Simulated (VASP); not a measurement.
# Gap, carriers and strain in Be2C, part 2 of 7

Aim: the gap of Be2C, the masses at its band edges and their response to strain. The start is a cell from a database of measured crystal structures.

VASP 6.6.1, plane waves and PAW; the level of theory is named at each step.

So far, least gap on mesh and path (eV): step 3 (bands on a dense mesh) 1.18.

The database entry behind the starting cell differs from later determinations by our own check (0.1 to 0.3 % short, probably kX units), so it need not match the best structure at ambient conditions.

## (4) Effective masses

Level of this step: LDA; plane waves and PAW (Be, C) (VASP).

Masses follow from the curvature at each edge; two step lengths test the parabola and the numerical noise.

Contents of INCAR:

```
SYSTEM = Be2C
PREC = Accurate
ENCUT = 520
EDIFF = 1E-08
NELM = 100
ISMEAR = 0
SIGMA = 0.02
LREAL = .FALSE.
ALGO = Normal
GGA = CA
NBANDS = 10
LORBIT = 11
LWAVE = .FALSE.
LCHARG = .FALSE.
KPAR = 4
```

Contents of POSCAR:

```
Be2C
1.0
    0.0000000000      2.1650000000      2.1650000000
    2.1650000000      0.0000000000      2.1650000000
    2.1650000000      2.1650000000      0.0000000000
Be C
2 1
Direct
    0.2500000000      0.2500000000      0.2500000000
    0.7500000000      0.7500000000      0.7500000000
    0.0000000000      0.0000000000      0.0000000000
```

Contents of KPOINTS:

```
Automatic mesh
0
Gamma
12 12 12
0 0 0
```

Contents of KPOINTS_OPT:

```
points round the band edges
26
Reciprocal
  0.0000000000   0.0000000000   0.0000000000 1
  0.5000000000   0.5000000000   0.0000000000 1
 -0.0000000000  -0.0027565636  -0.0027565636 1
  0.0000000000   0.0027565636   0.0027565636 1
 -0.0027565636   0.0000000000  -0.0027565636 1
  0.0027565636   0.0000000000   0.0027565636 1
 -0.0027565636  -0.0027565636   0.0000000000 1
  0.0027565636   0.0027565636   0.0000000000 1
 -0.0000000000  -0.0103371136  -0.0103371136 1
  0.0000000000   0.0103371136   0.0103371136 1
 -0.0103371136   0.0000000000  -0.0103371136 1
  0.0103371136   0.0000000000   0.0103371136 1
 -0.0103371136  -0.0103371136   0.0000000000 1
  0.0103371136   0.0103371136   0.0000000000 1
  0.5000000000   0.4972434364  -0.0027565636 1
  0.5000000000   0.5027565636   0.0027565636 1
  0.4972434364   0.5000000000  -0.0027565636 1
  0.5027565636   0.5000000000   0.0027565636 1
  0.4972434364   0.4972434364   0.0000000000 1
  0.5027565636   0.5027565636   0.0000000000 1
  0.5000000000   0.4896628864  -0.0103371136 1
  0.5000000000   0.5103371136   0.0103371136 1
  0.4896628864   0.5000000000  -0.0103371136 1
  0.5103371136   0.5000000000   0.0103371136 1
  0.4896628864   0.4896628864   0.0000000000 1
  0.5103371136   0.5103371136   0.0000000000 1
```

PAW data sets: Be and C (LDA family, release 64).

Command:

```
> mpirun -np 4 vasp_std
```

What it wrote:

```text
[... set-up lines as in an earlier step ...]
 entering main loop
       N       E                     dE             d eps       ncg     rms          rms(c)
[... 10 cycles as in an earlier step ...]
DAV:  11    -0.194102843423E+02    0.77631E-06   -0.41719E-06  1714   0.122E-02    0.200E-03
DAV:  12    -0.194102843576E+02   -0.15244E-07   -0.11567E-07  1654   0.283E-03    0.255E-04
DAV:  13    -0.194102843558E+02    0.17307E-08   -0.12397E-09   956   0.255E-04
   1 F= -.19410284E+02 E0= -.19410284E+02  d E =-.270481E-16
 Start KPOINTS_OPT (optional k-point list driver)
k-point batch [1-26\26]
       N       E                     dE             ncg
DAV:   1     0.145352040763E+04   -0.39012E+04      528
DAV:   2     0.874453269025E+03   -0.57907E+03      784
DAV:   3     0.859033725485E+03   -0.15420E+02      672
DAV:   4     0.858988364139E+03   -0.45361E-01      724
DAV:   5     0.858988186368E+03   -0.17777E-03      644
DAV:   6     0.858988185193E+03   -0.11747E-05      690
DAV:   7     0.858988185186E+03   -0.73890E-08      718
```

Elapsed: 2.6 s, on 4 MPI ranks of Intel Xeon 6975P-C (Granite Rapids), shared host; peak memory 0.5 GiB; 7.8 s of CPU time.

From OUTCAR (step 4):

```text
The static configuration has the point symmetry O_h .

 Found     72 irreducible k-points:

   NELECT =       8.0000    total number of electrons

 E-fermi :   7.6276

 k-point     1 :       0.0000    0.0000    0.0000
  band No.  band energies     occupation
      1      -7.3392      2.00000
      2       7.5231      2.00000
      3       7.5231      2.00000
      4       7.5231      2.00000
      5      11.5459      0.00000
      6      11.5459      0.00000
      7      11.5459      0.00000
      8      14.3866      0.00000
      9      20.5391      0.00000
    ...

 k-point     2 :       0.0833    0.0000    0.0000
  band No.  band energies     occupation
      1      -7.2293      2.00000
      2       6.5485      2.00000
      3       7.2996      2.00000
      4       7.2996      2.00000
      5      11.8686      0.00000
      6      11.8686      0.00000
      7      12.2025      0.00000
      8      14.6202      0.00000
      9      19.7665      0.00000
    ...

  Total       -1.0230340     -1.0230340     -1.0230340      0.0000000      0.0000000     -0.0000000
  in kB      -80.7601226    -80.7601226    -80.7601226      0.0000000      0.0000000     -0.0000000
  external PRESSURE =     -80.7601226 kB  Pullay stress =       0.0000000 kB

 POSITION                                       TOTAL-FORCE (eV/Angst)
 -----------------------------------------------------------------------------------
      1.08250      1.08250      1.08250        -0.000000     -0.000000      0.000000
      3.24750      3.24750      3.24750         0.000000      0.000000     -0.000000
      0.00000      0.00000      0.00000        -0.000000     -0.000000     -0.000000
 -----------------------------------------------------------------------------------
    total drift:                               -0.000000      0.000000     -0.000000

  FREE ENERGIE OF THE ION-ELECTRON SYSTEM (eV)
  ---------------------------------------------------
  free  energy   TOTEN  =       -19.4102843558 eV

  energy  without entropy=      -19.4102843558  energy(sigma->0) =      -19.41028436

[... 9 parts as in an earlier step ...]

[... 5 further parts left out ...]
```

Numbers from this step:

```yaml
scf_cycles: 13
bands: 10
irreducible_k_points: 72
fermi_energy: 7.628 eV
pressure: -8.076 GPa
```

Central differences; holes have negative curvature. Effective masses along the Cartesian axes:

```
edge  band from the gap  direction  step (Å⁻¹)  mass (electron masses)
 VBM                 -1          x       0.008                 -0.4307
 VBM                 -2          x       0.008                 -0.2571
 VBM                 -3          x       0.008                 -0.2569
 VBM                 -1          y       0.008                 -0.4307
 VBM                 -2          y       0.008                 -0.2571
 VBM                 -3          y       0.008                 -0.2569
 VBM                 -1          z       0.008                 -0.4307
 VBM                 -2          z       0.008                 -0.2571
 VBM                 -3          z       0.008                 -0.2569
 VBM                 -1          x        0.03                 -0.4313
 VBM                 -2          x        0.03                 -0.2579
 VBM                 -3          x        0.03                 -0.2579
 VBM                 -1          y        0.03                 -0.4313
 VBM                 -2          y        0.03                 -0.2579
 VBM                 -3          y        0.03                 -0.2579
 VBM                 -1          z        0.03                 -0.4313
 VBM                 -2          z        0.03                 -0.2579
 VBM                 -3          z        0.03                 -0.2579
 CBM                  1          x       0.008                  0.2345
 CBM                  1          y       0.008                  0.2345
 CBM                  1          z       0.008                  0.7029
 CBM                  1          x        0.03                  0.2351
 CBM                  1          y        0.03                  0.2351
 CBM                  1          z        0.03                  0.7066
```

The run ends at a pressure of -8.08 GPa.

## (5) Dielectric tensor, Born charges and zone-centre modes

Perturbation theory gives the screening, the Born charges and the zone-centre modes; it wants a tight threshold.

Changes to INCAR since step 4:

```diff
@@ -15 +15,3 @@
 KPAR = 4
+IBRION = 8
+LEPSILON = .TRUE.
```

POSCAR is that of step 4.

Contents of KPOINTS:

```
Automatic mesh
0
Gamma
16 16 16
0 0 0
```

Command:

```
> mpirun -np 4 vasp_std
```

What it wrote:

```text
[... set-up lines as in an earlier step ...]
 entering main loop
       N       E                     dE             d eps       ncg     rms          rms(c)
DAV:   1    -0.382207700025E+00   -0.38221E+00   -0.41351E+03  2916   0.736E+02
DAV:   2    -0.200269435791E+02   -0.19645E+02   -0.18194E+02  4004   0.107E+02
DAV:   3    -0.205941238588E+02   -0.56718E+00   -0.56541E+00  3698   0.161E+01
DAV:   4    -0.205961110388E+02   -0.19872E-02   -0.19862E-02  3534   0.999E-01
DAV:   5    -0.205961152279E+02   -0.41891E-05   -0.41889E-05  3516   0.433E-02    0.547E+00
DAV:   6    -0.194926664840E+02    0.11034E+01   -0.34665E+00  3150   0.953E+00    0.210E+00
DAV:   7    -0.194308289612E+02    0.61838E-01   -0.17796E-01  3672   0.287E+00    0.125E+00
DAV:   8    -0.194105413305E+02    0.20288E-01   -0.16617E-02  3044   0.959E-01    0.216E-01
DAV:   9    -0.194102887832E+02    0.25255E-03   -0.61787E-04  3362   0.152E-01    0.105E-01
DAV:  10    -0.194102864936E+02    0.22896E-05   -0.87093E-05  3702   0.651E-02    0.650E-03
DAV:  11    -0.194102857017E+02    0.79195E-06   -0.42622E-06  3402   0.124E-02    0.202E-03
DAV:  12    -0.194102857175E+02   -0.15825E-07   -0.11876E-07  3434   0.287E-03    0.266E-04
DAV:  13    -0.194102857156E+02    0.18762E-08   -0.12922E-09  1984   0.259E-04
   1 F= -.19410286E+02 E0= -.19410286E+02  d E =-.295159E-37
 Linear response reoptimize wavefunctions to high precision
DAV:   1    -0.194102857143E+02    0.13046E-08   -0.41224E-11  2528   0.660E-05
DAV:   2    -0.194102857143E+02   -0.52864E-11   -0.17536E-12  1640   0.119E-05
 Linear response G [H, r] |phi>, progress :
  Direction:   1
       N       E                     dE             d eps       ncg     rms
RMM:   1    -0.408310921232E+02   -0.40831E+02   -0.56732E+01  7048   0.408E+01
RMM:   2    -0.323908956136E+02    0.84402E+01   -0.10118E+00  4677   0.743E+00
RMM:   3    -0.323933894744E+02   -0.24939E-02   -0.67501E-03  4921   0.540E-01
RMM:   4    -0.323932642792E+02    0.12520E-03   -0.10658E-04  5208   0.444E-02
RMM:   5    -0.323932584573E+02    0.58219E-05   -0.70569E-07  5098   0.461E-03
RMM:   6    -0.323932579116E+02    0.54576E-06    0.53569E-06  4936   0.642E-04
RMM:   7    -0.323932577751E+02    0.13646E-06    0.73003E-06  4082   0.217E-04
RMM:   8    -0.323932577945E+02   -0.19401E-07    0.65730E-06  3881   0.175E-04
RMM:   9    -0.323932577989E+02   -0.43408E-08    0.62341E-06  3820   0.171E-04
RMM:  10    -0.323932578057E+02   -0.68348E-08    0.54734E-06  3598   0.171E-04
RMM:  11    -0.323932580258E+02   -0.22010E-06    0.53978E-06  3101   0.171E-04
 Linear response G [H, r] |phi>, progress :
  Direction:   2
       N       E                     dE             d eps       ncg     rms
RMM:   1    -0.360728294868E+02   -0.36073E+02   -0.23210E+01  6946   0.392E+01
RMM:   2    -0.344572446575E+02    0.16156E+01   -0.66230E-01  4594   0.611E+00
RMM:   3    -0.344620379562E+02   -0.47933E-02   -0.47428E-03  4907   0.461E-01
RMM:   4    -0.344619374921E+02    0.10046E-03   -0.17613E-04  5277   0.363E-02
RMM:   5    -0.344619247756E+02    0.12716E-04   -0.12749E-05  5103   0.406E-03
RMM:   6    -0.344619241039E+02    0.67170E-06   -0.54381E-06  5031   0.550E-04
RMM:   7    -0.344619239377E+02    0.16617E-06   -0.35285E-06  4054   0.175E-04
RMM:   8    -0.344619239443E+02   -0.66078E-08   -0.37572E-06  4046   0.131E-04
RMM:   9    -0.344619239537E+02   -0.94111E-08   -0.37043E-06  3922   0.126E-04
RMM:  10    -0.344619239706E+02   -0.16919E-07   -0.33694E-06  3686   0.126E-04
RMM:  11    -0.344619238293E+02    0.14136E-06    0.23589E-06  3057   0.126E-04
 Linear response G [H, r] |phi>, progress :
  Direction:   3
       N       E                     dE             d eps       ncg     rms
RMM:   1    -0.253124823029E+02   -0.25312E+02    0.81699E+01  6664   0.409E+01
RMM:   2    -0.220983432915E+02    0.32141E+01   -0.83286E-01  4604   0.688E+00
RMM:   3    -0.221001860476E+02   -0.18428E-02   -0.62390E-03  4882   0.513E-01
RMM:   4    -0.221001332679E+02    0.52780E-04   -0.72920E-05  5039   0.473E-02
RMM:   5    -0.221001322617E+02    0.10062E-05   -0.13616E-06  4959   0.549E-03
RMM:   6    -0.221001322490E+02    0.12706E-07   -0.81293E-08  4658   0.791E-04
RMM:   7    -0.221001322565E+02   -0.74357E-08   -0.75511E-08  3997   0.205E-04
 Linear response to external field (no local field effect), progress :
  Direction:   1
       N       E                     dE             d eps       ncg     rms          rms(c)
RMM:   1    -0.404832935174E+00   -0.40483E+00   -0.15415E+00  6563   0.267E+00
RMM:   2    -0.408059593696E+00   -0.32267E-02   -0.15526E-03  4679   0.284E-01
RMM:   3    -0.408069098645E+00   -0.95049E-05   -0.63033E-06  4763   0.164E-02
RMM:   4    -0.408069137159E+00   -0.38514E-07   -0.39213E-08  4810   0.137E-03
RMM:   5    -0.408069137507E+00   -0.34819E-09   -0.21469E-10  3968   0.107E-04
 change of polarisation eV/A/(eV/A) component  1 :     0.816     0.377     0.110
 dielectric tensor                  component  1 :     8.277     3.361     0.984
 Linear response to external field (no local field effect), progress :
  Direction:   2
       N       E                     dE             d eps       ncg     rms          rms(c)
RMM:   1    -0.419559375932E+00   -0.41956E+00   -0.15455E+00  6509   0.272E+00
RMM:   2    -0.422604478808E+00   -0.30451E-02   -0.14653E-03  4634   0.273E-01
RMM:   3    -0.422613606073E+00   -0.91273E-05   -0.54863E-06  4748   0.159E-02
RMM:   4    -0.422613635708E+00   -0.29636E-07   -0.30927E-08  4775   0.115E-03
RMM:   5    -0.422613636002E+00   -0.29377E-09   -0.70091E-10  3866   0.914E-05
 change of polarisation eV/A/(eV/A) component  2 :     0.377     0.845    -0.145
 dielectric tensor                  component  2 :     3.361     8.536    -1.297
 Linear response to external field (no local field effect), progress :
  Direction:   3
       N       E                     dE             d eps       ncg     rms          rms(c)
RMM:   1    -0.222957905875E+00   -0.22296E+00   -0.86296E-01  6280   0.202E+00
RMM:   2    -0.225414749058E+00   -0.24568E-02   -0.94610E-04  4587   0.225E-01
RMM:   3    -0.225421056471E+00   -0.63074E-05   -0.45447E-06  4660   0.133E-02
RMM:   4    -0.225421089960E+00   -0.33489E-07   -0.36037E-08  4651   0.120E-03
RMM:   5    -0.225421090278E+00   -0.31840E-09   -0.60547E-10  3695   0.936E-05
 change of polarisation eV/A/(eV/A) component  3 :     0.110    -0.145     0.451
 dielectric tensor                  component  3 :     0.984    -1.297     5.020
 Linear response to external field, progress :
  Direction:   1
       N       E                     dE             d eps       ncg     rms          rms(c)
RMM:   1    -0.349133313766E+00   -0.34913E+00   -0.13168E+00 15518   0.247E+00
RMM:   2    -0.352026321035E+00   -0.28930E-02   -0.13175E-03 11110   0.260E-01    0.760E-01
RMM:   3    -0.341818859775E+00    0.10207E-01   -0.59712E-03 11203   0.452E-01    0.445E-01
RMM:   4    -0.350535730432E+00   -0.87169E-02   -0.65377E-03 11167   0.474E-01    0.867E-02
RMM:   5    -0.353259464231E+00   -0.27237E-02   -0.92102E-05 11281   0.676E-02    0.593E-03
RMM:   6    -0.353314118779E+00   -0.54655E-04   -0.19733E-07 11782   0.358E-03    0.325E-03
RMM:   7    -0.353343279374E+00   -0.29161E-04   -0.27770E-08 11662   0.132E-03    0.133E-04
RMM:   8    -0.353345378120E+00   -0.20987E-05    0.79047E-10 10509   0.115E-04    0.677E-05
RMM:   9    -0.353344994698E+00    0.38342E-06    0.76721E-10  8626   0.489E-05    0.108E-05
RMM:  10    -0.353345173853E+00   -0.17916E-06    0.38213E-10  5675   0.373E-05    0.138E-06
 change of polarisation eV/A/(eV/A) component  1 :     0.667     0.197     0.081
 dielectric tensor                  component  1 :     6.946     1.754     0.722
 Linear response to external field, progress :
  Direction:   2
       N       E                     dE             d eps       ncg     rms          rms(c)
RMM:   1    -0.349107602409E+00   -0.34911E+00   -0.13166E+00 15534   0.247E+00
RMM:   2    -0.352026258967E+00   -0.29187E-02   -0.13243E-03 11125   0.261E-01    0.760E-01
RMM:   3    -0.341818843905E+00    0.10207E-01   -0.59716E-03 11218   0.452E-01    0.445E-01
RMM:   4    -0.350535708609E+00   -0.87169E-02   -0.65378E-03 11174   0.474E-01    0.867E-02
RMM:   5    -0.353259502723E+00   -0.27238E-02   -0.92136E-05 11284   0.676E-02    0.593E-03
RMM:   6    -0.353314114704E+00   -0.54612E-04   -0.19473E-07 11777   0.358E-03    0.325E-03
RMM:   7    -0.353343293202E+00   -0.29178E-04   -0.28160E-08 11677   0.132E-03    0.134E-04
RMM:   8    -0.353345382508E+00   -0.20893E-05   -0.13524E-09 10501   0.115E-04    0.676E-05
RMM:   9    -0.353345016499E+00    0.36601E-06   -0.89498E-10  8676   0.493E-05    0.100E-05
RMM:  10    -0.353345175729E+00   -0.15923E-06   -0.78826E-10  5617   0.373E-05    0.134E-06
 change of polarisation eV/A/(eV/A) component  2 :     0.158     0.667     0.019
 dielectric tensor                  component  2 :     1.412     6.946     0.172
 Linear response to external field, progress :
  Direction:   3
       N       E                     dE             d eps       ncg     rms          rms(c)
RMM:   1    -0.349109298738E+00   -0.34911E+00   -0.13166E+00 15533   0.247E+00
RMM:   2    -0.352026284725E+00   -0.29170E-02   -0.13228E-03 11124   0.261E-01    0.760E-01
RMM:   3    -0.341818841520E+00    0.10207E-01   -0.59716E-03 11219   0.452E-01    0.445E-01
RMM:   4    -0.350535710445E+00   -0.87169E-02   -0.65378E-03 11173   0.474E-01    0.867E-02
RMM:   5    -0.353259499263E+00   -0.27238E-02   -0.92136E-05 11286   0.676E-02    0.593E-03
RMM:   6    -0.353314110809E+00   -0.54612E-04   -0.19474E-07 11779   0.358E-03    0.325E-03
RMM:   7    -0.353343290859E+00   -0.29180E-04   -0.28149E-08 11664   0.132E-03    0.134E-04
RMM:   8    -0.353345379233E+00   -0.20884E-05   -0.13411E-09 10511   0.115E-04    0.676E-05
RMM:   9    -0.353345012790E+00    0.36644E-06   -0.88755E-10  8661   0.493E-05    0.100E-05
RMM:  10    -0.353345172591E+00   -0.15980E-06   -0.81175E-10  5661   0.373E-05    0.134E-06
 change of polarisation eV/A/(eV/A) component  3 :     0.040     0.132     0.667
 dielectric tensor                  component  3 :     0.355     1.180     6.946
 Linear response DOF=           2
 Linear response progress:
  Degree of freedom:   1/  2
       N       E                     dE             d eps       ncg     rms          rms(c)
RMM:   1    -0.111514464383E-01   -0.11151E-01   -0.87804E-03 30690   0.632E-01
RMM:   2    -0.996275246524E-02    0.11887E-02   -0.24700E-04 19912   0.134E-01    0.913E-02
RMM:   3    -0.984416734064E-02    0.11859E-03   -0.89488E-05 20215   0.651E-02    0.475E-02
RMM:   4    -0.998185475378E-02   -0.13769E-03   -0.83383E-05 19759   0.655E-02    0.517E-03
RMM:   5    -0.999757065637E-02   -0.15716E-04    0.74261E-06 20583   0.773E-03    0.591E-04
RMM:   6    -0.999857697655E-02   -0.10063E-05    0.13172E-07 20493   0.680E-04    0.290E-04
RMM:   7    -0.999844466016E-02    0.13232E-06   -0.54153E-08 21100   0.272E-04    0.336E-05
RMM:   8    -0.999849715458E-02   -0.52494E-07   -0.10024E-08 21246   0.456E-05    0.124E-05
RMM:   9    -0.999845015207E-02    0.47003E-07    0.11390E-08 21775   0.179E-05    0.642E-07
RMM:  10    -0.999844956693E-02    0.58514E-09    0.30578E-09 18687   0.426E-06    0.306E-07
 first order change of Fermi-energy   0.29437E+00
 force on displaced ion       1 direction 1 : -10.362  -0.000  -0.000
 Born effective charge ion    1 direction 1 :   1.540   0.000   0.000
 Linear response progress:
  Degree of freedom:   2/  2
       N       E                     dE             d eps       ncg     rms          rms(c)
RMM:   1    -0.124033539896E+00   -0.12403E+00    0.80298E-02 15154   0.207E+00
RMM:   2    -0.123612028472E+00    0.42151E-03   -0.15697E-03 10899   0.337E-01    0.189E-01
RMM:   3    -0.123686013461E+00   -0.73985E-04   -0.74684E-04 10094   0.177E-01    0.888E-02
RMM:   4    -0.124840345571E+00   -0.11543E-02   -0.57829E-04 10088   0.150E-01    0.173E-02
RMM:   5    -0.124851158632E+00   -0.10813E-04   -0.75556E-06 11214   0.206E-02    0.134E-03
RMM:   6    -0.124857737171E+00   -0.65785E-05   -0.53911E-08 11351   0.181E-03    0.681E-04
RMM:   7    -0.124854476701E+00    0.32605E-05    0.17994E-09 11583   0.276E-04    0.320E-05
RMM:   8    -0.124854700806E+00   -0.22411E-06    0.26486E-09 11358   0.515E-05    0.814E-06
RMM:   9    -0.124854691761E+00    0.90452E-08    0.28373E-09 11630   0.170E-05    0.295E-06
 first order change of Fermi-energy   0.52848E-03
 force on displaced ion       3 direction 1 : -10.268   0.000   0.000
 Born effective charge ion    3 direction 1 :  -3.079   0.000   0.000
 Born effective charges drift removed
 Linear response finished
```

Wall time 52 s (4 MPI ranks); peak memory 1.5 GiB; 3.4 min of CPU time.

(Continued in part 3 of 7.)

[Lines on the potential files, build, host, timing and source positions are cut from VASP's logs without a mark.]

[Logs are printed without paths, hosts, clocks, repeated set-up lines and the standing remarks that a program may print on its own settings, such as how far it seeks lower states.]

[Hosts, paths, dates, database ids (printed as entryN), source tags and the programs' standing remarks are cut or masked in the printed files.]

[In band tables of VASP the shares of atoms and orbitals are scaled to a sum of 1 inside the atoms' spheres.]
